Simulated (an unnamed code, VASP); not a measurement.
# Cross-check of RbCl between VASP and the unnamed code, part 2 of 2

Aim: how closely do two programs agree when they are given the same cell, functional and k mesh? The cell is taken from a series of runs on this material, whose earlier steps may have relaxed, scaled, displaced or heated it; both programs get it as it stands.

VASP 6.6.1 and the unnamed code.

So far: The structure; the unnamed code: zone-centre phonons, LDA.

### Step 3. VASP: zone-centre phonons, LDA

Level of this step: LDA; plane waves and PAW (Rb_sv, Cl) (VASP).

The same cell, functional (in two slightly different forms) and mesh now go to VASP, with its own data sets.

Lines of VASP's logs that name or quote its potential files are left out.

Contents of INCAR:

```
SYSTEM = RbCl
PREC = Accurate
ENCUT = 500
EDIFF = 1E-08
NELM = 120
ISMEAR = 0
SIGMA = 0.01
LREAL = .FALSE.
ALGO = Normal
GGA = PW92
NBANDS = 14
LORBIT = 11
LWAVE = .FALSE.
LCHARG = .FALSE.
ISIF = 2
IBRION = 8
LEPSILON = .TRUE.
LASPH = .TRUE.
GGA_COMPAT = .FALSE.
EFERMI = MIDGAP
KPAR = 2
```

Contents of POSCAR:

```
RbCl
1.0
    0.0000000000      3.1889781740      3.1889781740
    3.1889781740      0.0000000000      3.1889781740
    3.1889781740      3.1889781740      0.0000000000
Rb Cl
1 1
Direct
    0.0000000000      0.0000000000      0.0000000000
    0.5000000000      0.5000000000      0.5000000000
```

Contents of KPOINTS:

```
Automatic mesh
0
Gamma
6 6 6
0 0 0
```

PAW data sets: Rb_sv and Cl (LDA family, release 64).

Started as:

```bash
$ mpirun -np 2 vasp_std
```

The program printed:

```text
[banner, memory and clock lines left out]
running    2 mpi-ranks, on    1 nodes
 distrk:  each k-point on    1 cores,    2 groups
 distr:  one band on    1 cores,    1 groups

 POSCAR found type information on POSCAR RbCl
 POSCAR found :  2 types and       2 ions
|                                                                             |
|               ----> ADVICE to this user running VASP <----                  |
|                                                                             |
|     You enforced a specific xc type in the INCAR file but a different       |
|     [... a line on the potential file left out ...]
|     I HOPE YOU KNOW WHAT YOU ARE DOING!                                     |
|                                                                             |

 LDA part: xc-table for (Slater(with rela. corr.)+PW92), standard interpolation
 POSCAR, INCAR and KPOINTS ok, starting setup
 FFT: planning ... GRIDC
 FFT: planning ... GRID_SOFT
 FFT: planning ... GRID
 WAVECAR not read
 entering main loop
       N       E                     dE             d eps       ncg     rms          rms(c)
DAV:   1     0.826661902664E+02    0.82666E+02   -0.68511E+03   448   0.974E+02
DAV:   2    -0.252823055772E+01   -0.85194E+02   -0.78674E+02   630   0.178E+02
DAV:   3    -0.747519039770E+01   -0.49470E+01   -0.49268E+01   574   0.455E+01
DAV:   4    -0.760755330028E+01   -0.13236E+00   -0.13233E+00   646   0.724E+00
DAV:   5    -0.760885218065E+01   -0.12989E-02   -0.12989E-02   588   0.620E-01    0.374E+00
DAV:   6    -0.729550457612E+01    0.31335E+00   -0.46613E-01   550   0.363E+00    0.288E+00
DAV:   7    -0.726391589288E+01    0.31589E-01   -0.89121E-02   562   0.171E+00    0.151E+00
DAV:   8    -0.726307029917E+01    0.84559E-03   -0.94852E-03   612   0.598E-01    0.152E-01
DAV:   9    -0.726322810031E+01   -0.15780E-03   -0.77986E-04   596   0.149E-01    0.890E-02
DAV:  10    -0.726330393260E+01   -0.75832E-04   -0.79348E-05   498   0.640E-02    0.837E-03
DAV:  11    -0.726330658804E+01   -0.26554E-05   -0.52990E-06   596   0.152E-02    0.420E-03
DAV:  12    -0.726330738100E+01   -0.79296E-06   -0.19398E-06   472   0.901E-03    0.186E-03
DAV:  13    -0.726330732438E+01    0.56624E-07   -0.12598E-07   606   0.248E-03    0.791E-04
DAV:  14    -0.726330731704E+01    0.73353E-08   -0.40937E-08   508   0.132E-03
   1 F= -.72633073E+01 E0= -.72633073E+01  d E =0.000000E+00
 Linear response reoptimize wavefunctions to high precision
DAV:   1    -0.726330731732E+01   -0.28035E-09   -0.29219E-09   544   0.381E-04
DAV:   2    -0.726330731735E+01   -0.33197E-10   -0.55533E-11   254   0.542E-05
 Linear response G [H, r] |phi>, progress :
  Direction:   1
       N       E                     dE             d eps       ncg     rms
RMM:   1    -0.551735068159E+02   -0.55174E+02    0.33381E+02   890   0.884E+01
RMM:   2    -0.570537184287E+02   -0.18802E+01   -0.80741E+00   861   0.179E+01
RMM:   3    -0.573610529901E+02   -0.30733E+00   -0.13819E+00   956   0.478E+00
RMM:   4    -0.574031174749E+02   -0.42064E-01   -0.23128E-01   986   0.150E+00
RMM:   5    -0.574080377147E+02   -0.49202E-02   -0.48458E-02   991   0.601E-01
RMM:   6    -0.574090426357E+02   -0.10049E-02   -0.13554E-02  1030   0.270E-01
RMM:   7    -0.574091787964E+02   -0.13616E-03    0.16807E-03  1055   0.130E-01
RMM:   8    -0.574092173529E+02   -0.38556E-04   -0.61511E-03  1014   0.615E-02
RMM:   9    -0.574092311631E+02   -0.13810E-04    0.15481E-03   992   0.292E-02
RMM:  10    -0.574092356292E+02   -0.44661E-05    0.16347E-03   967   0.149E-02
RMM:  11    -0.574092364597E+02   -0.83050E-06    0.28409E-03   915   0.798E-03
RMM:  12    -0.574092371171E+02   -0.65737E-06    0.12804E-03   824   0.446E-03
RMM:  13    -0.574092378669E+02   -0.74985E-06    0.87072E-04   690   0.254E-03
RMM:  14    -0.574092375610E+02    0.30595E-06    0.48245E-04   580   0.153E-03
[...]
RMM:  18    -0.574092382449E+02   -0.86526E-06    0.64716E-05   430   0.360E-04
RMM:  19    -0.574092383410E+02   -0.96069E-07    0.36345E-05   399   0.298E-04
RMM:  20    -0.574092383437E+02   -0.27430E-08    0.18738E-05   367   0.263E-04
RMM:  21    -0.574092390396E+02   -0.69594E-06   -0.46372E-06   362   0.243E-04
RMM:  22    -0.574092380806E+02    0.95906E-06    0.12091E-05   344   0.229E-04
RMM:  23    -0.574092381131E+02   -0.32477E-07    0.11864E-05   318   0.222E-04
RMM:  24    -0.574092381629E+02   -0.49816E-07    0.71329E-06   309   0.218E-04
RMM:  25    -0.574092379788E+02    0.18409E-06   -0.22999E-05   290   0.216E-04
 Linear response G [H, r] |phi>, progress :
  Direction:   2
[...]
RMM:   5    -0.317446692075E+00   -0.16459E-04   -0.34236E-05  1030   0.201E-02
RMM:   6    -0.317449039459E+00   -0.23474E-05   -0.42613E-06  1030   0.764E-03
RMM:   7    -0.317449426364E+00   -0.38690E-06   -0.82295E-05   994   0.325E-03
RMM:   8    -0.317449489178E+00   -0.62814E-07   -0.10439E-05   965   0.127E-03
RMM:   9    -0.317449497825E+00   -0.86469E-08   -0.86004E-06   909   0.421E-04
RMM:  10    -0.317449498919E+00   -0.10940E-08   -0.20501E-06   801   0.151E-04
RMM:  11    -0.317449492430E+00    0.64888E-08   -0.10099E-06   678   0.737E-05
RMM:  12    -0.317449469484E+00    0.22946E-07    0.10288E-07   509   0.476E-05
RMM:  13    -0.317449468979E+00    0.50583E-09    0.16163E-08   435   0.446E-05
[...]
change of polarisation eV/A/(eV/A) component  1 :     0.545     0.039     0.016
 dielectric tensor                  component  1 :     2.519     0.110     0.043
 Linear response to external field, progress :
  Direction:   2
       N       E                     dE             d eps       ncg     rms          rms(c)
RMM:   1    -0.319545505097E+00   -0.31955E+00   -0.80176E-01  1798   0.282E+00
RMM:   2    -0.326475657705E+00   -0.69302E-02   -0.30314E-02  1650   0.636E-01    0.125E+00
RMM:   3    -0.285301149752E+00    0.41175E-01   -0.67550E-02  1487   0.120E+00    0.591E-01
RMM:   4    -0.289399079136E+00   -0.40979E-02   -0.38027E-02  1547   0.876E-01    0.186E-01
RMM:   5    -0.297750049224E+00   -0.83510E-02   -0.17341E-03  1581   0.251E-01    0.377E-02
RMM:   6    -0.297804987967E+00   -0.54939E-04   -0.28939E-04  1787   0.724E-02    0.192E-02
RMM:   7    -0.298179528056E+00   -0.37454E-03   -0.49635E-05  1766   0.281E-02    0.806E-03
RMM:   8    -0.298280233918E+00   -0.10071E-03   -0.66083E-05  1783   0.117E-02    0.230E-03
RMM:   9    -0.298303536691E+00   -0.23303E-04    0.39273E-06  1894   0.480E-03    0.516E-04
RMM:  10    -0.298305165691E+00   -0.16290E-05   -0.86267E-06  1854   0.166E-03    0.477E-04
RMM:  11    -0.298304562425E+00    0.60327E-06   -0.35693E-06  1876   0.696E-04    0.147E-04
RMM:  12    -0.298304650285E+00   -0.87859E-07   -0.48336E-07  1851   0.288E-04    0.251E-05
RMM:  13    -0.298304708453E+00   -0.58169E-07    0.82753E-08  1484   0.106E-04    0.147E-05
RMM:  14    -0.298304683669E+00    0.24784E-07   -0.11447E-07   989   0.547E-05    0.360E-06
 change of polarisation eV/A/(eV/A) component  2 :     0.027     0.545    -0.014
 dielectric tensor                  component  2 :     0.077     2.519    -0.040
 Linear response to external field, progress :
  Direction:   3
       N       E                     dE             d eps       ncg     rms          rms(c)
RMM:   1    -0.319553506057E+00   -0.31955E+00   -0.80184E-01  1796   0.282E+00
RMM:   2    -0.326475320622E+00   -0.69218E-02   -0.30322E-02  1652   0.637E-01    0.125E+00
RMM:   3    -0.285301162642E+00    0.41174E-01   -0.67545E-02  1485   0.120E+00    0.591E-01
RMM:   4    -0.289398473204E+00   -0.40973E-02   -0.38016E-02  1550   0.876E-01    0.186E-01
RMM:   5    -0.297749254093E+00   -0.83508E-02   -0.17345E-03  1583   0.252E-01    0.377E-02
RMM:   6    -0.297804547333E+00   -0.55293E-04   -0.28925E-04  1786   0.725E-02    0.192E-02
RMM:   7    -0.298178465053E+00   -0.37392E-03   -0.10360E-04  1766   0.281E-02    0.809E-03
RMM:   8    -0.298280143084E+00   -0.10168E-03   -0.65876E-05  1779   0.117E-02    0.228E-03
RMM:   9    -0.298303780912E+00   -0.23638E-04   -0.22813E-06  1895   0.482E-03    0.505E-04
RMM:  10    -0.298305188293E+00   -0.14074E-05   -0.52791E-06  1858   0.168E-03    0.472E-04
RMM:  11    -0.298304660556E+00    0.52774E-06   -0.22195E-06  1841   0.717E-04    0.149E-04
RMM:  12    -0.298304667324E+00   -0.67687E-08   -0.56156E-07  1856   0.300E-04    0.259E-05
RMM:  13    -0.298304719503E+00   -0.52179E-07    0.14003E-07  1487   0.115E-04    0.142E-05
RMM:  14    -0.298304685799E+00    0.33704E-07   -0.47941E-08   992   0.560E-05    0.326E-06
 change of polarisation eV/A/(eV/A) component  3 :    -0.002     0.008     0.545
 dielectric tensor                  component  3 :    -0.006     0.022     2.519
 Linear response DOF=           2
 Linear response progress:
  Degree of freedom:   1/  2
       N       E                     dE             d eps       ncg     rms          rms(c)
RMM:   1    -0.223061427090E+00   -0.22306E+00    0.16419E-01  1482   0.258E+00
RMM:   2    -0.228491677931E+00   -0.54303E-02   -0.19314E-02  1517   0.592E-01    0.304E-02
RMM:   3    -0.229843408368E+00   -0.13517E-02   -0.23043E-03  1747   0.198E-01    0.236E-02
RMM:   5    -0.230076593874E+00   -0.76520E-04   -0.18844E-05  1757   0.191E-02    0.424E-03
RMM:   6    -0.230094700517E+00   -0.18107E-04   -0.23876E-06  1870   0.590E-03    0.129E-03
RMM:   7    -0.230100526875E+00   -0.58264E-05    0.41199E-07  1938   0.216E-03    0.459E-04
RMM:   8    -0.230100793510E+00   -0.26663E-06   -0.24241E-06  2041   0.804E-04    0.114E-04
RMM:   9    -0.230100131071E+00    0.66244E-06   -0.83330E-08  1974   0.257E-04    0.334E-05
RMM:  10    -0.230100174584E+00   -0.43514E-07   -0.11332E-07  2048   0.887E-05    0.158E-05
RMM:  11    -0.230100212356E+00   -0.37772E-07   -0.20178E-08  2043   0.367E-05    0.475E-06
RMM:  12    -0.230100232894E+00   -0.20538E-07    0.86323E-10  2024   0.148E-05    0.161E-06
RMM:  13    -0.230100238649E+00   -0.57549E-08   -0.44137E-08  1642   0.858E-06    0.430E-07
 first order change of Fermi-energy  -0.21648E-03
 force on displaced ion       1 direction 1 :  -1.627   0.000   0.000
 Born effective charge ion    1 direction 1 :   1.158   0.000   0.000
 Linear response progress:
  Degree of freedom:   2/  2
       N       E                     dE             d eps       ncg     rms          rms(c)
RMM:   1    -0.197384995617E+00   -0.19738E+00   -0.17563E-02  1805   0.222E+00
RMM:   2    -0.194365406684E+00    0.30196E-02   -0.55344E-03  1384   0.391E-01    0.620E-02
RMM:   3    -0.194925372483E+00   -0.55997E-03   -0.26840E-04  1422   0.800E-02    0.268E-02
RMM:   4    -0.195459805943E+00   -0.53443E-03   -0.11479E-04  1450   0.412E-02    0.116E-02
RMM:   5    -0.195459028546E+00    0.77740E-06   -0.14091E-05  1687   0.143E-02    0.654E-03
RMM:   6    -0.195456368868E+00    0.26597E-05   -0.18126E-06  1735   0.479E-03    0.276E-03
RMM:   7    -0.195464054755E+00   -0.76859E-05   -0.92010E-07  1742   0.194E-03    0.101E-03
RMM:   8    -0.195460370097E+00    0.36847E-05    0.13694E-05  1844   0.707E-04    0.183E-04
RMM:   9    -0.195461774733E+00   -0.14046E-05   -0.57473E-06  1837   0.260E-04    0.315E-05
RMM:  10    -0.195461233419E+00    0.54131E-06    0.53585E-06  1895   0.103E-04    0.158E-05
RMM:  11    -0.195461318443E+00   -0.85024E-07   -0.15127E-06  1956   0.380E-05    0.164E-05
RMM:  12    -0.195461282830E+00    0.35613E-07    0.29325E-07  1884   0.189E-05    0.164E-06
RMM:  13    -0.195461266995E+00    0.15835E-07   -0.21308E-07  1805   0.105E-05    0.218E-06
RMM:  14    -0.195461260377E+00    0.66183E-08   -0.17391E-08  1533   0.741E-06    0.107E-06
 first order change of Fermi-energy  -0.18802E-04
 force on displaced ion       2 direction 1 :  -1.622   0.000   0.000
 Born effective charge ion    2 direction 1 :  -1.157   0.000   0.000
 Born effective charges drift removed
 Linear response finished
```

From OUTCAR (step 3):

```text
ion  position               nearest neighbor table
   1  0.000  0.000  0.000-   2 3.19   2 3.19   2 3.19   2 3.19   2 3.19   2 3.19
   2  0.500  0.500  0.500-   1 3.19   1 3.19   1 3.19   1 3.19   1 3.19   1 3.19

  LATTYP: Found a face centered cubic cell.
 ALAT       =     6.3779563480

 Subroutine GETGRP returns: Found 48 space group operations
 (whereof 48 operations were pure point group operations)

The static configuration has the point symmetry O_h .

 Found     16 irreducible k-points:

   k-points           NKPTS =     16   k-points in BZ     NKDIM =     16   number of bands    NBANDS=     14

   dimension x,y,z NGX =    36 NGY =   36 NGZ =   36
   dimension x,y,z NGXF=    72 NGYF=   72 NGZF=   72

   ENCUT  =  500.0 eV  36.75 Ry    6.06 a.u.   8.22  8.22  8.22*2*pi/ulx,y,z

   NELECT =      16.0000    total number of electrons

 k-points in reciprocal lattice and weights: Automatic mesh
   0.00000000  0.00000000  0.00000000       0.005
   0.16666667  0.00000000  0.00000000       0.037
   0.33333333  0.00000000  0.00000000       0.037
   0.50000000  0.00000000  0.00000000       0.019
   0.16666667  0.16666667  0.00000000       0.028
   0.33333333  0.16666667  0.00000000       0.111
   0.50000000  0.16666667  0.00000000       0.111
  -0.33333333  0.16666667  0.00000000       0.111
  -0.16666667  0.16666667  0.00000000       0.056
[...]
-0.33333333  0.33333333  0.16666667       0.111
  -0.33333333  0.50000000  0.16666667       0.056

 average (electrostatic) potential at core
       1 -36.5568       2 -98.1377

  Total        0.0135400      0.0135400      0.0135400     -0.0000000     -0.0000000      0.0000000
  in kB        0.3344598      0.3344598      0.3344598     -0.0000000     -0.0000000      0.0000000
  external PRESSURE =       0.3344598 kB  Pullay stress =       0.0000000 kB

  energy-cutoff  :      500.00
  volume of cell :       64.86
      direct lattice vectors                 reciprocal lattice vectors
     0.000000000  3.188978174  3.188978174    -0.156790035  0.156790035  0.156790035
     3.188978174  0.000000000  3.188978174     0.156790035 -0.156790035  0.156790035
     3.188978174  3.188978174  0.000000000     0.156790035  0.156790035 -0.156790035

 POSITION                                       TOTAL-FORCE (eV/Angst)
 -----------------------------------------------------------------------------------
      0.00000      0.00000      0.00000        -0.000000     -0.000000     -0.000000
      3.18898      3.18898      3.18898         0.000000      0.000000      0.000000
 -----------------------------------------------------------------------------------
    total drift:                                0.000000      0.000000      0.000000

 MACROSCOPIC STATIC DIELECTRIC TENSOR (including local field effects in DFT)
 ------------------------------------------------------
           2.519428    -0.000000    -0.000000
          -0.000000     2.519428     0.000000
          -0.000000    -0.000000     2.519428
 ------------------------------------------------------

 PIEZOELECTRIC TENSOR (including local field effects)  for field in x, y, z        (C/m^2)
          XX          YY          ZZ          XY          YZ          ZX
  --------------------------------------------------------------------------------
  x     0.00000     0.00000     0.00000     0.00000     0.00000     0.00000
  y     0.00000     0.00000     0.00000     0.00000     0.00000     0.00000
  z     0.00000     0.00000     0.00000     0.00000     0.00000     0.00000

 BORN EFFECTIVE CHARGES (including local field effects) (in |e|, cummulative output)
 ---------------------------------------------------------------------------------
 ion    1
    1     1.15753     0.00000     0.00000
    2     0.00000     1.15753     0.00000
    3     0.00000     0.00000     1.15753
 ion    2
    1    -1.15753     0.00000     0.00000
    2     0.00000    -1.15753     0.00000
    3     0.00000     0.00000    -1.15753

 Eigenvectors and eigenvalues of the dynamical matrix
 ----------------------------------------------------

   1 f  =    3.978836 THz    24.999764 2PiTHz  132.719685 cm-1    16.455136 meV
             X         Y         Z           dx          dy          dz
      0.000000  0.000000  0.000000     0.000000    0.542103    0.000000
      3.188978  3.188978  3.188978     0.000000   -0.840312    0.000000

   2 f  =    3.978836 THz    24.999764 2PiTHz  132.719685 cm-1    16.455136 meV
             X         Y         Z           dx          dy          dz
      0.000000  0.000000  0.000000    -0.542103    0.000000    0.000000
      3.188978  3.188978  3.188978     0.840312    0.000000    0.000000

   3 f  =    3.978836 THz    24.999764 2PiTHz  132.719685 cm-1    16.455136 meV
             X         Y         Z           dx          dy          dz
      0.000000  0.000000  0.000000     0.000000    0.000000   -0.542103
      3.188978  3.188978  3.188978     0.000000    0.000000    0.840312

   4 f/i=    0.002991 THz     0.018796 2PiTHz    0.099783 cm-1     0.012372 meV
             X         Y         Z           dx          dy          dz
      0.000000  0.000000  0.000000     0.840312    0.000000    0.000000
      3.188978  3.188978  3.188978     0.542103    0.000000    0.000000

   5 f/i=    0.002991 THz     0.018796 2PiTHz    0.099783 cm-1     0.012372 meV
             X         Y         Z           dx          dy          dz
      0.000000  0.000000  0.000000     0.000000   -0.840312    0.000000
      3.188978  3.188978  3.188978     0.000000   -0.542103    0.000000

   6 f/i=    0.002991 THz     0.018796 2PiTHz    0.099783 cm-1     0.012372 meV
             X         Y         Z           dx          dy          dz
      0.000000  0.000000  0.000000     0.000000    0.000000    0.840312
      3.188978  3.188978  3.188978     0.000000    0.000000    0.542103

 MACROSCOPIC STATIC DIELECTRIC TENSOR IONIC CONTRIBUTION
 ------------------------------------------------------
           2.301355     0.000000     0.000000
           0.000000     2.301355     0.000000
           0.000000     0.000000     2.301355
 ------------------------------------------------------

 ELASTIC MODULI CONTR FROM IONIC RELAXATION (kBar)
 Direction    XX          YY          ZZ          XY          YZ          ZX
 --------------------------------------------------------------------------------
 XX           0.0000      0.0000      0.0000      0.0000      0.0000      0.0000
 YY           0.0000      0.0000      0.0000      0.0000      0.0000      0.0000
 ZZ           0.0000      0.0000      0.0000      0.0000      0.0000      0.0000
 XY           0.0000      0.0000      0.0000      0.0000      0.0000      0.0000
 YZ           0.0000      0.0000      0.0000      0.0000      0.0000      0.0000
 ZX           0.0000      0.0000      0.0000      0.0000      0.0000      0.0000
 --------------------------------------------------------------------------------

 PIEZOELECTRIC TENSOR IONIC CONTR  for field in x, y, z        (C/m^2)
          XX          YY          ZZ          XY          YZ          ZX
  --------------------------------------------------------------------------------
  x     0.00000     0.00000     0.00000     0.00000     0.00000     0.00000
  y     0.00000     0.00000     0.00000     0.00000     0.00000     0.00000
  z     0.00000     0.00000     0.00000     0.00000     0.00000     0.00000
```

The gap is read on the k-mesh alone, so it is an upper bound where the band edges lie off the mesh.

### Step 4. Differences

Known differences besides the potentials themselves: fixed occupations in the unnamed code, narrow Gaussian smearing in VASP; VASP's response is taken on the typed mesh, the unnamed code refines its own for the field response alone; the cutoff is 653.073 eV in the unnamed code and 500 eV in VASP; VASP's log shows a relativistic correction to its local exchange, the unnamed code's none; the unnamed code's log warns that its cutoff lies below the recommended one. Total energies have different zeros and are not compared.

Both answers:

| quantity | unnamed code | VASP | difference |
| --- | --- | --- | --- |
| ε∞ xx | 2.52 | 2.52 | +0.01 % |
| ε∞ yy | 2.52 | 2.52 | +0.01 % |
| ε∞ zz | 2.52 | 2.52 | +0.01 % |
| Born charge of Rb1 (mean of the diagonal) (e) | 1.16 | 1.16 | 0.00 |
| Born charge of Cl2 (mean of the diagonal) (e) | -1.16 | -1.16 | 0.00 |
| optical mode 1 to 3 (cm⁻¹) | 131.9 | 132.7 | -0.62 % |

Modes are paired by rising frequency, not by their patterns, so a pair may set unlike modes beside each other; they are those without the splitting of longitudinal modes.

### Step 5. What came out

```json
{
  "r.m.s. difference of the optical zone-centre modes, each program's sorted by frequency (zone-centre phonons, LDA)": "0.82 cm⁻¹",
  "difference in optical mode 1 to 3 (zone-centre phonons, LDA)": "-0.6 %"
}
```

The r.m.s. difference of the optical zone-centre modes, each program's sorted by frequency is 0.82 cm⁻¹ (zone-centre phonons, LDA). Among the rows given in per cent, the largest difference of the zone-centre phonons, LDA pair is in optical mode 1 to 3, -0.6 %. How closely two codes agree says nothing of how well the functional describes the real material.

[Lines on the potential files, build, host, timing and source positions are cut from VASP's logs without a mark.]

[Logs are printed without paths, hosts, clocks, repeated set-up lines and the standing remarks that a program may print on its own settings, such as how far it seeks lower states.]

[Hosts, paths, dates, database ids (printed as entryN), source tags and the programs' standing remarks are cut or masked in the printed files.]

[VASP runs that did not converge can be left out without a line of their own.]
